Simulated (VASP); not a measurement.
**Lattice of SiOs, functional by functional**

How much does the relaxed cell of SiOs depend on the functional? The starting structure is a computed structure from the Materials Project. The first relaxation on each setting starts from this cell expanded by 3 % in volume.

Calculated with VASP 6.6.1; Kohn-Sham DFT with plane waves and PAW; PBEsol, LDA, PBE, PBEsol + D3(BJ), r2SCAN and r2SCAN + rVV10.

**1. The starting structure**

Symmetry: Pm-3m, No. 221, cubic system. Conventional cell: a = 2.938 Å, b = 2.938 Å, c = 2.938 Å, α = 90.00°, β = 90.00°, γ = 90.00°. Os has 8 Si at 2.54 Å nearest. Nearest to Si lie 8 Os at 2.54 Å. Farther neighbours are not listed.

Coordinates:

```xyz
2
Lattice="2.9378 0.0000 0.0000 0.0000 2.9378 0.0000 0.0000 0.0000 2.9378" Properties=species:S:1:pos:R:3 pbc="T T T"
Os    0.0000    0.0000    0.0000
Si    1.4689    1.4689    1.4689
```

**2. Relaxation with PBEsol**

PBEsol restores the gradient expansion of exchange and is tuned for the cells of solids. This run starts from the cell of an earlier relaxation, which isn't shown; the restart sets up the plane waves anew.

INCAR reads:

```
SYSTEM = SiOs
PREC = Accurate
ENCUT = 450
EDIFF = 1E-06
NELM = 100
ISMEAR = 0
SIGMA = 0.05
LREAL = .FALSE.
ALGO = Normal
GGA = PS
NBANDS = 12
LASPH = .TRUE.
LORBIT = 11
LWAVE = .FALSE.
LCHARG = .FALSE.
KPAR = 4
IBRION = 2
NSW = 50
ISIF = 3
EDIFFG = -0.006
```

POSCAR reads:

```
SiOs
1.0
    2.9385277850      0.0000000000      0.0000000000
    0.0000000000      2.9385277850      0.0000000000
    0.0000000000      0.0000000000      2.9385277850
Os Si
1 1
Direct
    0.0000000000      0.0000000000      0.0000000000
    0.5000000000      0.5000000000      0.5000000000
```

KPOINTS reads:

```
Automatic mesh
0
Gamma
12 12 12
0 0 0
```

The projector-augmented-wave data sets are Os and Si (PBE family, release 64).

Started as:

```
$ mpirun -np 4 vasp_std
```

The program printed:

```text
[banner, memory and clock lines left out]
running    4 mpi-ranks, on    1 nodes
 distrk:  each k-point on    1 cores,    4 groups
 distr:  one band on    1 cores,    1 groups

 POSCAR found type information on POSCAR OsSi
 POSCAR found :  2 types and       2 ions
|                                                                             |
|               ----> ADVICE to this user running VASP <----                  |
|                                                                             |
|     You enforced a specific xc type in the INCAR file but a different       |
|     [... a line on the potential file left out ...]
|     I HOPE YOU KNOW WHAT YOU ARE DOING!                                     |
|                                                                             |

 LDA part: xc-table for (Slater+PW92), standard interpolation
 POSCAR, INCAR and KPOINTS ok, starting setup
 FFT: planning ... GRIDC
 FFT: planning ... GRID_SOFT
 FFT: planning ... GRID
 WAVECAR not read
 entering main loop
       N       E                     dE             d eps       ncg     rms          rms(c)
DAV:   1     0.353718554268E+02    0.35372E+02   -0.52053E+03  2224   0.800E+02
DAV:   2    -0.175096360793E+02   -0.52881E+02   -0.47057E+02  2184   0.209E+02
DAV:   3    -0.196822103407E+02   -0.21726E+01   -0.21335E+01  2560   0.347E+01
DAV:   4    -0.197001259068E+02   -0.17916E-01   -0.17906E-01  2252   0.360E+00
DAV:   5    -0.197003217328E+02   -0.19583E-03   -0.19582E-03  2544   0.348E-01    0.207E+01
DAV:   6    -0.189374735972E+02    0.76285E+00   -0.27739E+00  2864   0.125E+01    0.703E+00
DAV:   7    -0.188471691199E+02    0.90304E-01   -0.16040E-01  2280   0.301E+00    0.474E+00
DAV:   8    -0.188178050201E+02    0.29364E-01   -0.37486E-02  2292   0.124E+00    0.446E-01
DAV:   9    -0.188176378138E+02    0.16721E-03   -0.14361E-03  2180   0.240E-01    0.246E-01
DAV:  10    -0.188176139026E+02    0.23911E-04   -0.10480E-04  2400   0.910E-02    0.208E-02
DAV:  11    -0.188176096690E+02    0.42336E-05   -0.42434E-06  2312   0.176E-02    0.102E-02
DAV:  12    -0.188176089952E+02    0.67383E-06   -0.10344E-07  1284   0.240E-03
   1 F= -.18817609E+02 E0= -.18817396E+02  d E =-.188176E+02
 curvature:   0.00 expect dE= 0.000E+00 dE for cont linesearch  0.000E+00
 trial: gam= 0.00000 g(F)=  0.000E+00 g(S)=  0.162E-06 ort = 0.000E+00 (trialstep = 0.100E+01)
 search vector abs. value=  0.162E-06
 reached required accuracy - stopping structural energy minimisation
```

It took 4.6 s on 4 MPI ranks of AMD EPYC 7R13 (Zen 3), shared host; peak memory 0.46 GiB.

Lines that name or quote the potential files are left out of all logs, and their timing lines are given in words.

OUTCAR, selected parts (step 2):

```text
ion  position               nearest neighbor table
   1  0.000  0.000  0.000-   2 2.54   2 2.54   2 2.54   2 2.54   2 2.54   2 2.54   2 2.54   2 2.54

  LATTYP: Found a simple cubic cell.
 ALAT       =     2.9385277850

 Subroutine GETGRP returns: Found 48 space group operations
 (whereof 48 operations were pure point group operations)

The static configuration has the point symmetry O_h .

 Found     84 irreducible k-points:

   k-points           NKPTS =     84   k-points in BZ     NKDIM =     84   number of bands    NBANDS=     12

   dimension x,y,z NGX =    20 NGY =   20 NGZ =   20
   dimension x,y,z NGXF=    40 NGYF=   40 NGZF=   40

   ENCUT  =  450.0 eV  33.07 Ry    5.75 a.u.   5.08  5.08  5.08*2*pi/ulx,y,z

   NELECT =      12.0000    total number of electrons

 k-points in reciprocal lattice and weights: Automatic mesh
   0.00000000  0.00000000  0.00000000       0.001
   0.08333333  0.00000000  0.00000000       0.003
   0.16666667  0.00000000  0.00000000       0.003
   0.25000000  0.00000000  0.00000000       0.003
   0.33333333  0.00000000  0.00000000       0.003
   0.41666667  0.00000000  0.00000000       0.003
   0.50000000  0.00000000  0.00000000       0.002
   0.08333333  0.08333333  0.00000000       0.007
   0.16666667  0.08333333  0.00000000       0.014
[...]
0.50000000  0.50000000  0.41666667       0.003
   0.50000000  0.50000000  0.50000000       0.001

 average (electrostatic) potential at core
       1 -40.8013       2 -78.6275

 E-fermi :  11.1631

 k-point     1 :       0.0000    0.0000    0.0000
  band No.  band energies     occupation
    ...
      2       5.5686      2.00000
      3       5.5686      2.00000
      4      10.6504      2.00000
      5      10.6504      2.00000
      6      10.6504      2.00000
      7      13.4388      0.00000
      8      13.4388      0.00000
      9      13.4388      0.00000
     10      20.5636      0.00000
     11      21.1509      0.00000
    ...

 k-point     2 :       0.0833    0.0000    0.0000
  band No.  band energies     occupation
    ...
      2       5.5847      2.00000
      3       5.6292      2.00000
      4      10.2460      2.00000
      5      10.2460      2.00000
      6      10.6782      2.00000
      7      12.9392      0.00000
      8      13.9341      0.00000
      9      13.9341      0.00000
     10      20.6943      0.00000
     11      20.8370      0.00000
    ...

 k-point     3 :       0.1667    0.0000    0.0000
  band No.  band energies     occupation
    ...
      2       5.5170      2.00000
      3       5.8014      2.00000
      4       9.4773      2.00000
      5       9.4773      2.00000
      6      10.7555      2.00000
      7      12.0569      0.00000
      8      14.9830      0.00000
      9      14.9830      0.00000
     10      19.6251      0.00000
     11      21.0146      0.00000
    ...

  Total       -0.0014948     -0.0014948     -0.0014948      0.0000000      0.0000000     -0.0000000
  in kB       -0.0943864     -0.0943864     -0.0943864      0.0000000      0.0000000     -0.0000000
  external PRESSURE =      -0.0943864 kB  Pullay stress =       0.0000000 kB

  energy-cutoff  :      450.00
  volume of cell :       25.37
      direct lattice vectors                 reciprocal lattice vectors
     2.938527785  0.000000000  0.000000000     0.340306464  0.000000000  0.000000000
     0.000000000  2.938527785  0.000000000     0.000000000  0.340306464  0.000000000
     0.000000000  0.000000000  2.938527785     0.000000000  0.000000000  0.340306464

 POSITION                                       TOTAL-FORCE (eV/Angst)
 -----------------------------------------------------------------------------------
      0.00000      0.00000      0.00000         0.000000      0.000000      0.000000
      1.46926      1.46926      1.46926         0.000000      0.000000      0.000000
 -----------------------------------------------------------------------------------
    total drift:                               -0.000000      0.000000     -0.000000

  FREE ENERGIE OF THE ION-ELECTRON SYSTEM (eV)
  ---------------------------------------------------
  free  energy   TOTEN  =       -18.8176089952 eV

  energy  without entropy=      -18.8171830997  energy(sigma->0) =      -18.81739605

 reached required accuracy - stopping structural energy minimisation

 total charge
# of ion       s       p       d       tot
------------------------------------------
    1        0.587   0.718   6.328   7.633
    2        0.714   0.859   0.000   1.572
--------------------------------------------------
tot          1.301   1.577   6.328   9.205

[... 3 further parts left out ...]
```

CONTCAR:

```
SiOs
   1.00000000000000
     2.9385277849999998    0.0000000000000000    0.0000000000000000
     0.0000000000000000    2.9385277849999998    0.0000000000000000
     0.0000000000000000    0.0000000000000000    2.9385277849999998
  Os              Si
     1     1
Direct
     0.0000000000000000    0.0000000000000000    0.0000000000000000
     0.5000000000000000    0.5000000000000000    0.5000000000000000
```

The PAW data sets were made with PBE, which is usual practice but a small mismatch for other functionals. The run keeps the 48 symmetry operations of its start, so it cannot find a distortion of lower symmetry.

With PBEsol the relaxed cell holds 12.687 Å³ an atom, +0.08 % against the starting cell, with a = 2.939 Å.

**3. Relaxation with LDA**

LDA, the lowest rung, knows the local density alone. This run starts from the cell of an earlier relaxation, which isn't shown; the restart sets up the plane waves anew.

Changes to INCAR since step 2:

```diff
@@ -9,3 +9,3 @@
 ALGO = Normal
-GGA = PS
+GGA = CA
 NBANDS = 12
```

POSCAR reads:

```
SiOs
1.0
    2.9250222640      0.0000000000      0.0000000000
    0.0000000000      2.9250222640      0.0000000000
    0.0000000000      0.0000000000      2.9250222640
Os Si
1 1
Direct
    0.0000000000      0.0000000000      0.0000000000
    0.5000000000      0.5000000000      0.5000000000
```

KPOINTS is that of step 2.

PAW data sets: Os and Si (LDA family, release 64).

Started as:

```
$ mpirun -np 4 vasp_std
```

The program printed:

```text
[banner, memory and clock lines left out]
running    4 mpi-ranks, on    1 nodes
[...]
LDA part: xc-table for (Slater(with rela. corr.)+CA(PZ))
 , standard interpolation
 POSCAR, INCAR and KPOINTS ok, starting setup
[...]
entering main loop
       N       E                     dE             d eps       ncg     rms          rms(c)
DAV:   1     0.351672484188E+02    0.35167E+02   -0.52286E+03  2176   0.802E+02
DAV:   2    -0.181896580252E+02   -0.53357E+02   -0.48122E+02  2196   0.212E+02
DAV:   3    -0.202989855490E+02   -0.21093E+01   -0.20692E+01  2500   0.344E+01
DAV:   4    -0.203163908500E+02   -0.17405E-01   -0.17395E-01  2312   0.350E+00
[...]
DAV:  10    -0.194344872170E+02    0.44516E-04   -0.12742E-04  2384   0.100E-01    0.269E-02
DAV:  11    -0.194344826098E+02    0.46072E-05   -0.44181E-06  2236   0.175E-02    0.126E-02
DAV:  12    -0.194344824306E+02    0.17921E-06   -0.10480E-07  1280   0.229E-03
   1 F= -.19434482E+02 E0= -.19434308E+02  d E =-.194345E+02
[...]
reached required accuracy - stopping structural energy minimisation
```

The job ended after 4 s (4 MPI ranks; peak memory 0.43 GiB; 12 s of CPU time).

OUTCAR, selected parts (step 3):

```text
  Total       -0.0059597     -0.0059597     -0.0059597      0.0000000      0.0000000     -0.0000000
  in kB       -0.3815481     -0.3815481     -0.3815481      0.0000000      0.0000000     -0.0000000
  external PRESSURE =      -0.3815481 kB  Pullay stress =       0.0000000 kB

 POSITION                                       TOTAL-FORCE (eV/Angst)
 -----------------------------------------------------------------------------------
      0.00000      0.00000      0.00000         0.000000      0.000000      0.000000
      1.46251      1.46251      1.46251         0.000000      0.000000      0.000000
 -----------------------------------------------------------------------------------
    total drift:                                0.000000      0.000000     -0.000000

  FREE ENERGIE OF THE ION-ELECTRON SYSTEM (eV)
  ---------------------------------------------------
  free  energy   TOTEN  =       -19.4344824306 eV

  energy  without entropy=      -19.4341329126  energy(sigma->0) =      -19.43430767

[... 2 parts as in an earlier step ...]

[... 2 further parts left out ...]
[key lines of the parts left out:]
E-fermi :  11.4569
```

With LDA the relaxed cell holds 12.513 Å³ an atom, -1.30 % against the starting cell, with a = 2.925 Å. That is -1.37 % from PBEsol.

**4. Relaxation with PBE**

PBE, the usual starting point, adds the gradient of the density.

Changes to INCAR since step 3:

```diff
@@ -9,3 +9,3 @@
 ALGO = Normal
-GGA = CA
+GGA = PE
 NBANDS = 12
```

POSCAR reads:

```
SiOs
1.0
    2.9668779116      0.0000000000      0.0000000000
    0.0000000000      2.9668779116      0.0000000000
    0.0000000000      0.0000000000      2.9668779116
Os Si
1 1
Direct
    0.0000000000      0.0000000000      0.0000000000
    0.5000000000      0.5000000000      0.5000000000
```

KPOINTS is that of step 3.

Potentials, in the order of the species: Os and Si (PBE family, release 64).

Started as:

```
$ mpirun -np 4 vasp_std
```

The program printed:

```text
[banner, memory and clock lines left out]
running    4 mpi-ranks, on    1 nodes
[...]
LDA part: xc-table for (Slater+PW92), standard interpolation
 POSCAR, INCAR and KPOINTS ok, starting setup
[...]
entering main loop
       N       E                     dE             d eps       ncg     rms          rms(c)
DAV:   1     0.371651097378E+02    0.37165E+02   -0.51962E+03  2184   0.799E+02
DAV:   2    -0.159587982643E+02   -0.53124E+02   -0.47593E+02  2156   0.208E+02
DAV:   3    -0.181667245368E+02   -0.22079E+01   -0.21584E+01  2564   0.352E+01
DAV:   4    -0.181863456970E+02   -0.19621E-01   -0.19611E-01  2260   0.357E+00
[...]
DAV:  10    -0.173375696160E+02    0.40759E-05   -0.82832E-05  2360   0.740E-02    0.296E-02
DAV:  11    -0.173375654795E+02    0.41364E-05   -0.26385E-06  2268   0.123E-02    0.833E-03
DAV:  12    -0.173375647750E+02    0.70448E-06   -0.86939E-08  1304   0.245E-03
   1 F= -.17337565E+02 E0= -.17337242E+02  d E =-.173376E+02
[...]
DAV:   6    -0.173336735236E+02   -0.95834E-05   -0.90622E-06  2228   0.209E-02    0.645E-03
DAV:   7    -0.173336734023E+02    0.12138E-06   -0.54990E-07  1156   0.646E-03
   2 F= -.17333673E+02 E0= -.17333385E+02  d E =0.389137E-02
 trial-energy change:    0.003891  1 .order    0.003998   -0.005479    0.013475
 step:   0.2961(harm=  0.2891)  dis= 0.00000  next Energy=   -17.338379 (dE=-0.814E-03)
[...]
N       E                     dE             d eps       ncg     rms          rms(c)
DAV:   1    -0.173475015310E+02   -0.13828E-01   -0.16938E-01  2072   0.299E+00    0.131E+00
DAV:   2    -0.173390362480E+02    0.84653E-02   -0.37024E-02  2600   0.157E+00    0.189E-01
DAV:   3    -0.173385609573E+02    0.47529E-03   -0.11983E-03  2076   0.243E-01    0.159E-01
DAV:   4    -0.173383907331E+02    0.17022E-03   -0.45399E-04  2212   0.132E-01    0.245E-02
DAV:   5    -0.173383905899E+02    0.14324E-06   -0.16072E-05  2252   0.310E-02    0.197E-02
DAV:   6    -0.173383920374E+02   -0.14475E-05   -0.44616E-06  2220   0.137E-02    0.566E-03
DAV:   7    -0.173383919858E+02    0.51573E-07   -0.38688E-07  1044   0.516E-03
   3 F= -.17338392E+02 E0= -.17338076E+02  d E =-.827211E-03
[...]
reached required accuracy - stopping structural energy minimisation
```

Wall time 13 s (4 MPI ranks); peak memory 0.53 GiB.

Parts of OUTCAR (step 4):

```text
  Total        0.0022618      0.0022618      0.0022618     -0.0000000     -0.0000000      0.0000000
  in kB        0.1395817      0.1395817      0.1395817     -0.0000000     -0.0000000      0.0000000
  external PRESSURE =       0.1395817 kB  Pullay stress =       0.0000000 kB

 POSITION                                       TOTAL-FORCE (eV/Angst)
 -----------------------------------------------------------------------------------
      0.00000      0.00000      0.00000         0.000000      0.000000      0.000000
      1.48052      1.48052      1.48052        -0.000000     -0.000000      0.000000
 -----------------------------------------------------------------------------------
    total drift:                               -0.000000      0.000000      0.000000

  FREE ENERGIE OF THE ION-ELECTRON SYSTEM (eV)
  ---------------------------------------------------
  free  energy   TOTEN  =       -17.3383919858 eV

  energy  without entropy=      -17.3377608226  energy(sigma->0) =      -17.33807640

[... 2 parts as in an earlier step ...]

[... 2 further parts left out ...]
[key lines of the parts left out:]
E-fermi :  10.9333
```

With PBE the relaxed cell holds 12.981 Å³ an atom, +2.39 % against the starting cell, with a = 2.961 Å. That is +2.32 % from PBEsol.

**5. Relaxation with PBEsol + D3(BJ)**

D3 with Becke-Johnson damping keeps a finite attraction at short range. This run starts from the cell of an earlier relaxation, which isn't shown; the restart sets up the plane waves anew.

Changes to INCAR since step 4:

```diff
@@ -9,3 +9,4 @@
 ALGO = Normal
-GGA = PE
+GGA = PS
+IVDW = 12
 NBANDS = 12
```

POSCAR reads:

```
SiOs
1.0
    2.9159843725      0.0000000000      0.0000000000
    0.0000000000      2.9159843725      0.0000000000
    0.0000000000      0.0000000000      2.9159843725
Os Si
1 1
Direct
    0.0000000000      0.0000000000      0.0000000000
    0.5000000000      0.5000000000      0.5000000000
```

KPOINTS is that of step 4.

Started as:

```
$ mpirun -np 4 vasp_std
```

The program printed:

```text
[banner, memory and clock lines left out]
running    4 mpi-ranks, on    1 nodes
[...]
[... a notice as in an earlier step ...]

 LDA part: xc-table for (Slater+PW92), standard interpolation
 POSCAR, INCAR and KPOINTS ok, starting setup
[...]
entering main loop
       N       E                     dE             d eps       ncg     rms          rms(c)
DAV:   1     0.362372284419E+02    0.36237E+02   -0.52587E+03  2200   0.803E+02
DAV:   2    -0.175323570669E+02   -0.53770E+02   -0.48426E+02  2148   0.211E+02
DAV:   3    -0.196630423393E+02   -0.21307E+01   -0.20927E+01  2520   0.353E+01
DAV:   4    -0.196805483507E+02   -0.17506E-01   -0.17496E-01  2244   0.358E+00
[...]
DAV:  10    -0.188040910864E+02    0.53472E-04   -0.20533E-04  2396   0.121E-01    0.186E-02
DAV:  11    -0.188040873892E+02    0.36972E-05   -0.59128E-06  2324   0.212E-02    0.115E-02
DAV:  12    -0.188040869812E+02    0.40794E-06   -0.12805E-07  1244   0.252E-03
   1 F= -.19973796E+02 E0= -.19973536E+02  d E =-.199738E+02
[...]
reached required accuracy - stopping structural energy minimisation
```

The job ended after 4.8 s (4 MPI ranks; peak memory 0.5 GiB; 15 s of CPU time).

OUTCAR, selected parts (step 5):

```text
 Edisp (eV)   -1.16971

  Total       0.00418     0.00418     0.00418    -0.00000     0.00000    -0.00000
  in kB       0.26982     0.26982     0.26982    -0.00000     0.00000    -0.00000
  external pressure =        0.27 kB  Pullay stress =        0.00 kB

 POSITION                                       TOTAL-FORCE (eV/Angst)
 -----------------------------------------------------------------------------------
      0.00000      0.00000      0.00000         0.000000      0.000000      0.000000
      1.45799      1.45799      1.45799         0.000000      0.000000      0.000000
 -----------------------------------------------------------------------------------
    total drift:                                0.000000      0.000000     -0.000000

  FREE ENERGIE OF THE ION-ELECTRON SYSTEM (eV)
  ---------------------------------------------------
  free  energy   TOTEN  =       -19.9737962651 eV

  energy  without entropy=      -19.9732756371  energy(sigma->0) =      -19.97353595

[... 2 parts as in an earlier step ...]

[... 2 further parts left out ...]
[key lines of the parts left out:]
E-fermi :  11.5299
```

With PBEsol + D3(BJ) the relaxed cell holds 12.397 Å³ an atom, -2.21 % against the starting cell, with a = 2.916 Å. That is -2.28 % from PBEsol.

(Continued in part 2 of 2.)

[Lines on the potential files, build, host, timing and source positions are cut from VASP's logs without a mark.]

[Logs are printed without paths, hosts, clocks, repeated set-up lines and the standing remarks that a program may print on its own settings, such as how far it seeks lower states.]

[Hosts, paths, dates, database ids (printed as entryN), source tags and the programs' standing remarks are cut or masked in the printed files.]
